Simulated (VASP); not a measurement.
# MgSc (Pm-3m) in VASP: further runs

MgSc is run at these levels: PBEsol; tasks: relaxation of cell and atoms.

All numbers are computed with VASP 6.6.1; they aren't measurements. Logs are shortened: lines on timing, memory, paths and dates and some standing lists are left out, and cuts for length are marked.

## Step 1: The cell of the first run

It takes space group Pm-3m (No. 221, cubic). The conventional cell has a = 3.563 Å, b = 3.563 Å, c = 3.563 Å, α = 90.00°, β = 90.00°, γ = 90.00°. Within 4.1 Å of Mg (site symmetry m-3m) lie 8 Sc at 3.09 Å and 6 Mg at 3.56 Å. Within 4.1 Å of Sc (site symmetry m-3m) lie 8 Mg at 3.09 Å and 6 Sc at 3.56 Å.

## Step 2: Relaxation of cell and atoms, PBEsol, target pressure 4 GPa, at which the enthalpy is minimised

Input file INCAR:

```
SYSTEM = MgSc
PREC = Accurate
ENCUT = 600
EDIFF = 1E-7
ISMEAR = -1
SIGMA = 0.05
LREAL = .FALSE.
LASPH = .TRUE.
NELM = 60
ALGO = Normal
ISIF = 3
LWAVE = .FALSE.
LCHARG = .FALSE.
GGA = PS
IBRION = 2
NSW = 100
EDIFFG = -0.002
PSTRESS = 40.0
```

Input file KPOINTS:

```
Automatic mesh
0
G
  14 14 14
  0 0 0
```

Input file POSCAR:

```
MgSc
1.0
    3.5631845764      0.0000000000      0.0000000000
    0.0000000000      3.5631845764      0.0000000000
    0.0000000000      0.0000000000      3.5631845764
Mg Sc
1 1
Direct
    0.0000000000      0.0000000000      0.0000000000
    0.5000000000      0.5000000000      0.5000000000
```

Potentials or basis: VASP PAW PBE potentials, release 64 (Mg, Sc_sv).

The run is started by

```console
$ cat potpaw_PBE.64/Mg/POTCAR potpaw_PBE.64/Sc_sv/POTCAR > POTCAR
$ mpirun -np 1 vasp_std > vasp.out
```

OUTCAR:

```text
SYSTEM = MgSc
   PREC = Accurate
   ENCUT = 600
   EDIFF = 1E-7
   ISMEAR = -1
   LREAL = .FALSE.
   LASPH = .TRUE.
   NELM = 60
   ISIF = 3
   GGA = PS
   IBRION = 2
   NSW = 100
   EDIFFG = -0.002
   PSTRESS = 40.0

 ion  position               nearest neighbor table
   1  0.000  0.000  0.000-   2 3.09   2 3.09   2 3.09   2 3.09   2 3.09   2 3.09   2 3.09   2 3.09

   2  0.500  0.500  0.500-   1 3.09   1 3.09   1 3.09   1 3.09   1 3.09   1 3.09   1 3.09   1 3.09

  LATTYP: Found a simple cubic cell.
 ALAT       =     3.5631845764

  Lattice vectors:

 A1 = (   3.5631845764,   0.0000000000,   0.0000000000)
 A2 = (   0.0000000000,   3.5631845764,   0.0000000000)
 A3 = (   0.0000000000,   0.0000000000,   3.5631845764)

Analysis of symmetry for initial positions (statically):
=====================================================================
 Subroutine PRICEL returns:
 Original cell was already a primitive cell.

 Routine SETGRP: Setting up the symmetry group for a
 simple cubic supercell.

 Subroutine GETGRP returns: Found 48 space group operations
 (whereof 48 operations were pure point group operations)
 out of a pool of 48 trial point group operations.

The static configuration has the point symmetry O_h .

Analysis of symmetry for dynamics (positions and initial velocities):
=====================================================================
 Subroutine PRICEL returns:
 Original cell was already a primitive cell.

 Routine SETGRP: Setting up the symmetry group for a
 simple cubic supercell.

 Subroutine GETGRP returns: Found 48 space group operations
 (whereof 48 operations were pure point group operations)
 out of a pool of 48 trial point group operations.

The dynamic configuration has the point symmetry O_h .

 Subroutine INISYM returns: Found 48 space group operations
 (whereof 48 operations are pure point group operations),
 and found     1 'primitive' translations

----------------------------------------------------------------------------------------

                                     Primitive cell

  volume of cell :      45.2392

  direct lattice vectors                    reciprocal lattice vectors
     3.563184576  0.000000000  0.000000000     0.280647825  0.000000000  0.000000000
     0.000000000  3.563184576  0.000000000     0.000000000  0.280647825  0.000000000
     0.000000000  0.000000000  3.563184576     0.000000000  0.000000000  0.280647825

  length of vectors
     3.563184576  3.563184576  3.563184576     0.280647825  0.280647825  0.280647825

  position of ions in fractional coordinates (direct lattice)
     0.000000000  0.000000000  0.000000000
     0.500000000  0.500000000  0.500000000

  ion indices of the primitive-cell ions
   primitive index   ion index
                 1           1
                 2           2

----------------------------------------------------------------------------------------

 KPOINTS: Automatic mesh

Automatic generation of k-mesh.
 Grid dimensions read from file:
 generate k-points for:   14   14   14

 Generating k-lattice:

  Cartesian coordinates                     Fractional coordinates (reciprocal lattice)
     0.020046273  0.000000000  0.000000000     0.071428571  0.000000000  0.000000000
     0.000000000  0.020046273  0.000000000     0.000000000  0.071428571  0.000000000
     0.000000000  0.000000000  0.020046273     0.000000000  0.000000000  0.071428571

  Length of vectors
     0.020046273  0.020046273  0.020046273

  Shift w.r.t. Gamma in fractional coordinates (k-lattice)
     0.000000000  0.000000000  0.000000000

 Subroutine IBZKPT returns following result:
 ===========================================

 Found    120 irreducible k-points:

 Following reciprocal coordinates:
            Coordinates               Weight
  0.000000  0.000000  0.000000      1.000000
  0.071429  0.000000  0.000000      6.000000
  0.142857  0.000000  0.000000      6.000000
  0.214286  0.000000  0.000000      6.000000
  0.285714  0.000000  0.000000      6.000000
  0.357143  0.000000  0.000000      6.000000
[... 16 lines left out ...]
  0.285714  0.214286  0.000000     24.000000
  0.357143  0.214286  0.000000     24.000000
 [... further k-points ...]
   k-points           NKPTS =    120   k-points in BZ     NKDIM =    120   number of bands    NBANDS=     10
   number of dos      NEDOS =    301   number of ions     NIONS =      2
   total plane-waves  NPLWV =  21952
   dimension x,y,z NGX =    28 NGY =   28 NGZ =   28
   dimension x,y,z NGXF=    56 NGYF=   56 NGZF=   56
   ions per type =               1   1
   NGX,Y,Z   is equivalent  to a cutoff of  13.06, 13.06, 13.06 a.u.
   NGXF,Y,Z  is equivalent  to a cutoff of  26.13, 26.13, 26.13 a.u.
 SYSTEM =  MgSc
   PREC   = accura    normal or accurate (medium, high low for compatibility)
   ISTART =      0    job   : 0-new  1-cont  2-samecut
   ICHARG =      2    charge: 1-file 2-atom 10-const
   ISPIN  =      1    spin polarized calculation?
   LNONCOLLINEAR =      F non collinear calculations
   LSORBIT =      F    spin-orbit coupling
   LASPH  =      T    aspherical Exc in radial PAW
   ENCUT  =  600.0 eV  44.10 Ry    6.64 a.u.   7.12  7.12  7.12*2*pi/ulx,y,z
   NELM   =     60;   NELMIN=  2; NELMDL= -5     # of ELM steps
   EDIFF  = 0.1E-06   stopping-criterion for ELM
   LREAL  =      F    real-space projection
   EDIFFG = -.2E-02   stopping-criterion for IOM
   NSW    =    100    number of steps for IOM
   IBRION =      2    ionic relax: 0-MD 1-quasi-New 2-CG
   NFREE  =      1    steps in history (QN), initial steepest desc. (CG)
   ISIF   =      3    stress and relaxation
   ISYM   =      2    0-nonsym 1-usesym 2-fastsym
   POTIM  = 0.5000    time-step for ionic-motion
   TEBEG  =    0.0;   TEEND  =   0.0 temperature during run
   PSTRESS=   40.0 pullay stress
   NELECT =      13.0000    total number of electrons
   NUPDOWN=      -1.0000    fix difference up-down
   EMIN   =  10.00;   EMAX   =-10.00  energy-range for DOS
   EFERMI =   0.00;   METHOD = LEGACY
   ISMEAR =    -1;   SIGMA  =   0.05  broadening in eV -4-tet -1-fermi 0-gaus
   EFERMI_NEDOS =   21; number of points for ismear=-14 and -15
   IALGO  =     38    algorithm
   IMIX   =      4    mixing-type and parameters
     AMIX     =   0.40;   BMIX     =  1.00
     AMIX_MAG =   1.60;   BMIX_MAG =  1.00
  volume/ion in A,a.u.               =      22.62       152.64
  Fermi-wavevector in a.u.,A,eV,Ry     =   1.080316  2.041502 15.879135  1.167083
  Thomas-Fermi vector in A             =   2.216304
   LORBIT       =      0    0 simple, 1 ext, 2 COOP (PROOUT), +10 PAW based schemes
   GGA     = PS    functional components
   LHFCALC =     F    Hartree Fock is set to
   AEXX    =    0.0000 exact exchange contribution
   IVDW    =     0    specifies the selected vdW correction
   LEPSILON=     F    determine dielectric tensor
   LRPA    =     F    only Hartree local field effects (RPA)
 conjugate gradient relaxation of ions
 non-spin polarized calculation
  energy-cutoff  :      600.00
  volume of cell :       45.24
 maximum number of plane-waves:      1523
   NGX = 15   NGY = 15   NGZ = 15

--------------------------------------- Ionic step        1  -------------------------------------------

 number of electron      13.0000004 magnetization

 Free energy of the ion-electron system (eV)
  ---------------------------------------------------
  ext. energy  EPLUGINS =         0.00000000
  ---------------------------------------------------
  free energy    TOTEN  =        -8.40346796 eV

  energy without entropy =       -8.38298708  energy(sigma->0) =       -8.39322752

 E-fermi :   3.1902     XC(G=0):  -9.4886

 val. band max:        3.1640200330   @ k =   0.1429   0.0000   0.0000
 cond. band min:       3.1973462847   @ k =   0.2857   0.2143   0.0000
 fundamental gap:      0.0333262517
 Fermi energy:         3.1901772723

 k-point     1 :       0.0000    0.0000    0.0000
  band No.  band energies     occupation
      1     -46.3185      2.00000
      2     -24.9914      2.00000
      3     -24.9914      2.00000
      4     -24.9914      2.00000
      5      -2.8372      2.00000
      6       3.0610      1.85963
      7       3.0610      1.85963
      8       5.6619      0.00000
      9       5.6619      0.00000
     10       5.6619      0.00000

 k-point     2 :       0.0714    0.0000    0.0000
  band No.  band energies     occupation
      1     -46.3182      2.00000
      2     -24.9961      2.00000
      3     -24.9910      2.00000
      4     -24.9910      2.00000
      5      -2.7706      2.00000
      6       3.0420      1.90180
      7       3.0876      1.77234
      8       5.5756      0.00000
      9       5.5756      0.00000
     10       5.6686      0.00000
[... 353 lines left out ...]
  FREE ENERGIE OF THE ION-ELECTRON SYSTEM (eV)
  ---------------------------------------------------
  free  energy   TOTEN  =        -8.3508644083 eV

  energy  without entropy=       -8.3308106405  energy(sigma->0) =       -8.34083752

  enthalpy is  TOTEN    =        -7.3098592656 eV   P V=        1.0410051427

--------------------------------------- Ionic step        3  -------------------------------------------

 number of electron      13.0000001 magnetization

 Free energy of the ion-electron system (eV)
  ---------------------------------------------------
  ext. energy  EPLUGINS =         0.00000000
  ---------------------------------------------------
  free energy    TOTEN  =        -8.36805841 eV

  energy without entropy =       -8.34796238  energy(sigma->0) =       -8.35801039

 E-fermi :   3.5479     XC(G=0):  -9.7416

 val. band max:        3.5370170383   @ k =   0.5000   0.5000   0.1429
 cond. band min:       3.5576787140   @ k =   0.2857   0.2143   0.0000
 fundamental gap:      0.0206616758
 Fermi energy:         3.5478702698

 k-point     1 :       0.0000    0.0000    0.0000
  band No.  band energies     occupation
      1     -45.7543      2.00000
      2     -24.4301      2.00000
      3     -24.4301      2.00000
      4     -24.4301      2.00000
      5      -2.6599      2.00000
      6       3.3732      1.94097
      7       3.3732      1.94097
      8       6.2348      0.00000
      9       6.2348      0.00000
     10       6.2348      0.00000

 k-point     2 :       0.0714    0.0000    0.0000
  band No.  band energies     occupation
      1     -45.7538      2.00000
      2     -24.4362      2.00000
      3     -24.4296      2.00000
      4     -24.4296      2.00000
      5      -2.5896      2.00000
      6       3.3566      1.95732
      7       3.4023      1.89687
      8       6.1399      0.00000
      9       6.1399      0.00000
     10       6.2423      0.00000
[... 308 lines left out ...]
 POSITION                                       TOTAL-FORCE (eV/Angst)
 -----------------------------------------------------------------------------------
      0.00000      0.00000      0.00000        -0.000000     -0.000000      0.000000
      1.74227      1.74227      1.74227         0.000000      0.000000      0.000000
 -----------------------------------------------------------------------------------
    total drift:                                0.000000      0.000000      0.000000

  FREE ENERGIE OF THE ION-ELECTRON SYSTEM (eV)
  ---------------------------------------------------
  free  energy   TOTEN  =        -8.3680584104 eV

  energy  without entropy=       -8.3479623795  energy(sigma->0) =       -8.35801039

  enthalpy is  TOTEN    =        -7.3117612754 eV   P V=        1.0562971350

 reached required accuracy - stopping structural energy minimisation
```

It took 60 s on 1 thread of Intel Xeon 6975P-C (Granite Rapids), shared host; peak memory 0.22 GiB.

Results:

| Item | Value |
| --- | --- |
| Free energy | -8.3681 eV |
| Relaxed volume | 21.15 Å³/atom |
| Relaxed cell | a = 3.485 Å, b = 3.485 Å, c = 3.485 Å, α = 90.00°, β = 90.00°, γ = 90.00° |
| Space group after relaxing (to 0.1 Å) | Pm-3m (No. 221) |
| Energy change on relaxing (the run minimises the enthalpy) | +17.7 meV/atom |
| Ionic steps | 3 |
| Pressure after relaxing | 4.0 GPa |
| Band gap on the k mesh | zero (an odd number of electrons rules out a gap without spin polarisation) |

The path:
```tsv
step	energy change (eV)	largest force (eV/Å)	pressure (GPa)	volume (Å³)
1	0.0000	0.0000	0.06	45.24
2	0.0526	0.0000	5.00	41.70
3	0.0354	0.0000	4.01	42.31
```

Final structure:
```yaml
crystal:
  lattice:
    - [3.48454, 0.00000, 0.00000]
    - [0.00000, 3.48454, 0.00000]
    - [0.00000, 0.00000, 3.48454]
  atoms:
    - { symbol: Mg, position: [0.00000, 0.00000, 0.00000] }
    - { symbol: Sc, position: [0.50000, 0.50000, 0.50000] }
```

Levels at points of the mesh, in eV from the Fermi level:
```csv
k point,band 4,band 5,band 6,band 7,band 8,band 9,band 10
"(0.00, 0.00, 0.00)",-27.98,-6.21,-0.17,-0.17,2.69,2.69,2.69
"(0.50, 0.00, 0.00)",-27.97,-3.17,-3.11,0.52,1.43,1.43,2.84
"(0.50, 0.50, 0.00)",-27.96,-2.27,-0.40,-0.22,-0.22,1.75,1.75
"(0.50, 0.50, 0.50)",-28.07,-1.06,-1.06,-1.06,3.25,3.25,3.25
```

Caveat: the cell is relaxed towards a set pressure, so the run minimises the enthalpy, not the energy; the PAW data sets were made with another functional, which shifts forces and pressure a little.

## Step 3: Relaxation of cell and atoms, PBEsol, target pressure 7 GPa, at which the enthalpy is minimised

Input file INCAR:

```
PREC = Accurate ; ENCUT = 600
EDIFF = 1E-6 ; ISMEAR = -1
SIGMA = 0.05 ; LREAL = F
LASPH = T ; NELM = 100
ALGO = Normal ; ISIF = 3
LWAVE = F ; LCHARG = F
GGA = PS ; IBRION = 2
NSW = 100 ; EDIFFG = -0.002
PSTRESS = 70.0
```

Input file KPOINTS:

```
Automatic mesh
0
Gamma
  14 14 14
```

POSCAR is that of step 2.

Potentials or basis: VASP PAW PBE potentials, release 64 (Mg, Sc_sv).

The run is started by

```console
$ cat potpaw_PBE.64/Mg/POTCAR potpaw_PBE.64/Sc_sv/POTCAR > POTCAR
$ mpirun -np 1 vasp_std > vasp.out
```

It took 88 s on 1 thread of Intel Xeon 6975P-C (Granite Rapids), shared host; peak memory 0.23 GiB.

It converged, with:

```
Free energy                                                : -8.3083 eV
Relaxed volume                                             : 20.28 Å³/atom
Relaxed cell                                               : a = 3.436 Å, b = 3.436 Å, c = 3.436 Å, α = 90.00°, β = 90.00°, γ = 90.00°
Space group after relaxing (to 0.1 Å)                      : Pm-3m (No. 221)
Energy change on relaxing (the run minimises the enthalpy) : +47.6 meV/atom
Ionic steps                                                : 6
Pressure after relaxing                                    : 7.0 GPa
Band gap on the k mesh                                     : zero (an odd number of electrons rules out a gap without spin polarisation)
```

Step by step:
```tsv
step	energy change (eV)	largest force (eV/Å)	pressure (GPa)	volume (Å³)
1	0.0000	0.0000	0.09	45.24
2	0.1691	0.0000	9.83	39.14
3	0.0959	0.0000	6.96	40.54
4	0.0999	0.0000	7.20	40.45
5	0.0937	0.0000	6.94	40.59
6	0.0951	0.0000	7.00	40.56
```

Final structure:
```
Mg Sc
1.0
     3.43575    0.00000    0.00000
     0.00000    3.43575    0.00000
     0.00000    0.00000    3.43575
Mg Sc
1 1
Direct
  0.00000 0.00000 0.00000
  0.50000 0.50000 0.50000
```

Levels at points of the mesh, in eV from the Fermi level:
```csv
k point,band 4,band 5,band 6,band 7,band 8,band 9,band 10
"(0.00, 0.00, 0.00)",-27.85,-6.32,-0.21,-0.21,2.83,2.83,2.83
"(0.50, 0.00, 0.00)",-27.83,-3.22,-3.12,0.53,1.50,1.50,2.99
"(0.50, 0.50, 0.00)",-27.82,-2.33,-0.39,-0.17,-0.17,1.83,1.83
"(0.50, 0.50, 0.50)",-27.95,-1.11,-1.11,-1.11,3.40,3.40,3.40
```

Caveat: the cell is relaxed towards a set pressure, so the run minimises the enthalpy, not the energy; the PAW data sets were made with another functional, which shifts forces and pressure a little.

## Step 4: Relaxation of cell and atoms, PBEsol, target pressure 10 GPa, at which the enthalpy is minimised

Input file INCAR:

```
ALGO     = Normal         # electronic algorithm
EDIFF    = 1E-6           # SCF threshold, eV
EDIFFG   = -0.002         # ionic threshold
ENCUT    = 600            # plane-wave cutoff, eV
GGA      = PS             # functional
IBRION   = 2              # ionic algorithm
ISIF     = 3              # what is computed and relaxed
ISMEAR   = -1             # smearing method
LASPH    = T              # aspherical terms in the spheres
LCHARG   = F              # write CHGCAR
LREAL    = F              # projectors in reciprocal space
LWAVE    = F              # write WAVECAR
NELM     = 100            # most SCF steps
NSW      = 100            # ionic steps
PREC     = Accurate       # precision mode
PSTRESS  = 100.0        
SIGMA    = 0.05           # smearing width, eV
```

Input file KPOINTS:

```
k-points
0
Gamma
  14 14 14
```

POSCAR is that of step 3.

The run is started by

```console
$ cat potpaw_PBE.64/Mg/POTCAR potpaw_PBE.64/Sc_sv/POTCAR > POTCAR
$ mpirun -np 1 vasp_std > vasp.out
```

It took 2.8 min on 1 thread of Intel Xeon 6975P-C (Granite Rapids), shared host; peak memory 0.23 GiB.

It converged, with:

```yaml
Free_energy: -8.2303 eV
Relaxed_volume: 19.54 Å³/atom
Relaxed_cell: a = 3.393 Å, b = 3.393 Å, c = 3.393 Å, α = 90.00°, β = 90.00°, γ = 90.00°
Space_group_after_relaxing_to_0.1_Å: Pm-3m (No. 221)
Energy_change_on_relaxing_the_run_minimises_the_enthalpy: +86.6 meV/atom
Ionic_steps: 18
Pressure_after_relaxing: 10.0 GPa
Band_gap_on_the_k_mesh: zero (an odd number of electrons rules out a gap without spin polarisation)
```

Step by step:
```csv
step,energy change (eV),largest force (eV/Å),pressure (GPa),volume (Å³)
1,0.0000,0.0000,0.09,45.24
2,0.3646,0.0000,15.84,36.68
3,0.1748,0.0000,10.02,39.05
4,0.1675,0.0000,9.79,39.17
5,0.1677,0.0000,9.78,39.17
6,0.1681,0.0000,9.79,39.16
7,0.1681,0.0000,9.80,39.16
8,0.1682,0.0000,9.80,39.16
9,0.1682,0.0000,9.80,39.16
10,0.1682,0.0000,9.80,39.16
11,0.1683,0.0000,9.79,39.16
12,0.1686,0.0000,9.80,39.15
13,0.1690,0.0000,9.82,39.15
14,0.1699,0.0000,9.85,39.13
15,0.1716,0.0000,9.92,39.10
16,0.1751,0.0000,10.04,39.05
17,0.1739,0.0000,10.02,39.07
18,0.1731,0.0000,9.98,39.08
```

Final structure:
```
Mg Sc
1.0
     3.39347    0.00000    0.00000
     0.00000    3.39347    0.00000
     0.00000    0.00000    3.39347
Mg Sc
1 1
Direct
  0.00000 0.00000 0.00000
  0.50000 0.50000 0.50000
```

Levels at points of the mesh, in eV from the Fermi level:
```
           k point  band 4  band 5  band 6  band 7  band 8  band 9  band 10
(0.00, 0.00, 0.00)  -27.73   -6.42   -0.24   -0.24    2.95    2.95     2.95
(0.50, 0.00, 0.00)  -27.71   -3.26   -3.12    0.53    1.56    1.56     3.13
(0.50, 0.50, 0.00)  -27.70   -2.39   -0.39   -0.13   -0.13    1.90     1.90
(0.50, 0.50, 0.50)  -27.85   -1.15   -1.15   -1.15    3.54    3.54     3.54
```

Caveat: the cell is relaxed towards a set pressure, so the run minimises the enthalpy, not the energy; the PAW data sets were made with another functional, which shifts forces and pressure a little.

(Continued in part 2 of 2.)
